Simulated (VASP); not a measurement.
A run of VASP 6.6.1 is set up as follows.

File INCAR:

```
PREC     = Accurate       # precision mode
ENCUT    = 520            # plane-wave cutoff, eV
EDIFF    = 1E-7           # SCF threshold, eV
ISMEAR   = 0              # smearing method
SIGMA    = 0.1            # smearing width, eV
LREAL    = F              # projectors in reciprocal space
LASPH    = T              # aspherical terms in the spheres
NELM     = 60             # most SCF steps
ALGO     = Normal         # electronic algorithm
ISIF     = 2              # what is computed and relaxed
LWAVE    = F              # write WAVECAR
LCHARG   = F              # write CHGCAR
GGA      = PE             # functional
NBANDS   = 26             # bands
```

Contents of KPOINTS:

```
Automatic mesh
0
Gamma
  4 2 2
```

POSCAR

```
Si
1.0
    0.0000000000      0.0000000000      3.8593116521
   -6.4811418247      0.0000000000      0.0000000000
    3.2405709123     -6.7053006754      0.0000000000
Si
8
Direct
    0.0000000000      0.5160764207      0.6646503612
    1.0000000000      0.4839235793      0.3353496388
    0.0000000000      0.1485739405      0.6646503612
    1.0000000000      0.8514260595      0.3353496388
    0.5000000000      0.2733064078      0.1778117993
    0.5000000000      0.7266935922      0.8221882007
    0.5000000000      0.9045053915      0.1778117993
    0.5000000000      0.0954946085      0.8221882007
```

Potentials or basis: VASP PAW PBE potentials, release 64 (Si).

Run with:

```sh
$ cat potpaw_PBE.64/Si/POTCAR > POTCAR
$ mpirun -np 1 vasp_std > vasp.out
```

(1) What does it give for the pressure?

(2) What does it give for the band gap on the k mesh?

(3) Estimate the largest force.

## Answers

(1) 0.1 GPa.

(2) 0.53 eV, indirect (least direct gap 1.01 eV).

(3) 0.085 eV/Å.

Caveat: the k points lie up to 0.54 Å⁻¹ apart.

Timing: the PBE single point behind this (8 atoms in its input) needed 43 s on one MPI rank of Intel Xeon Platinum 8259CL (Skylake/Cascade Lake). The host was shared with other jobs, which can slow a run.
